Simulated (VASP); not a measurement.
# CdBr2: equation of state with PBE

Crystal: CdBr2.

```
CELL_PARAMETERS angstrom
1.97500 1.14027 6.22333
-1.97500 1.14027 6.22333
0.00000 -2.28053 6.22333
ATOMIC_POSITIONS crystal
Cd 0.00000 0.00000 0.00000
Br 0.75000 0.75000 0.75000
Br 0.25000 0.25000 0.25000
```

| Quantity | Value |
| --- | --- |
| Program | VASP 6.6.1 |
| Task | equation of state |
| Functional | PBE |
| Potentials or basis | VASP PAW PBE potentials, release 64 (Cd, Br) |
| Cutoff | 520 eV |
| k mesh | 8 × 8 × 8 |
| Occupations | fermi-dirac, width 0.05 eV |
| Spin | no spin polarisation |
| Further INCAR settings | ALGO = Normal; EDIFF = 1e-07; NBANDS = 20 |

```yaml
Equilibrium_volume: "30.38 Å³/atom (rough: see the caveat)"
Bulk_modulus_at_fixed_shape_and_positions: 37 GPa (rough)
```

Energy against volume, from the lowest point:
```tsv
volume (Å³/atom)	energy (meV/atom)
26.348	80.62
26.909	56.84
27.470	37.80
28.030	23.02
28.591	12.05
29.151	4.49
29.712	0.00
```

All runs of the series together: 39 min on 1 thread of AMD EPYC 7R13 Processor (Zen 3), on a shared host.

Caveat: the minimum lies near or beyond the end of the volumes run; the cell was scaled at fixed shape and fractional positions, which overstates the stiffness of a crystal with free parameters, most of all of layers and chains.
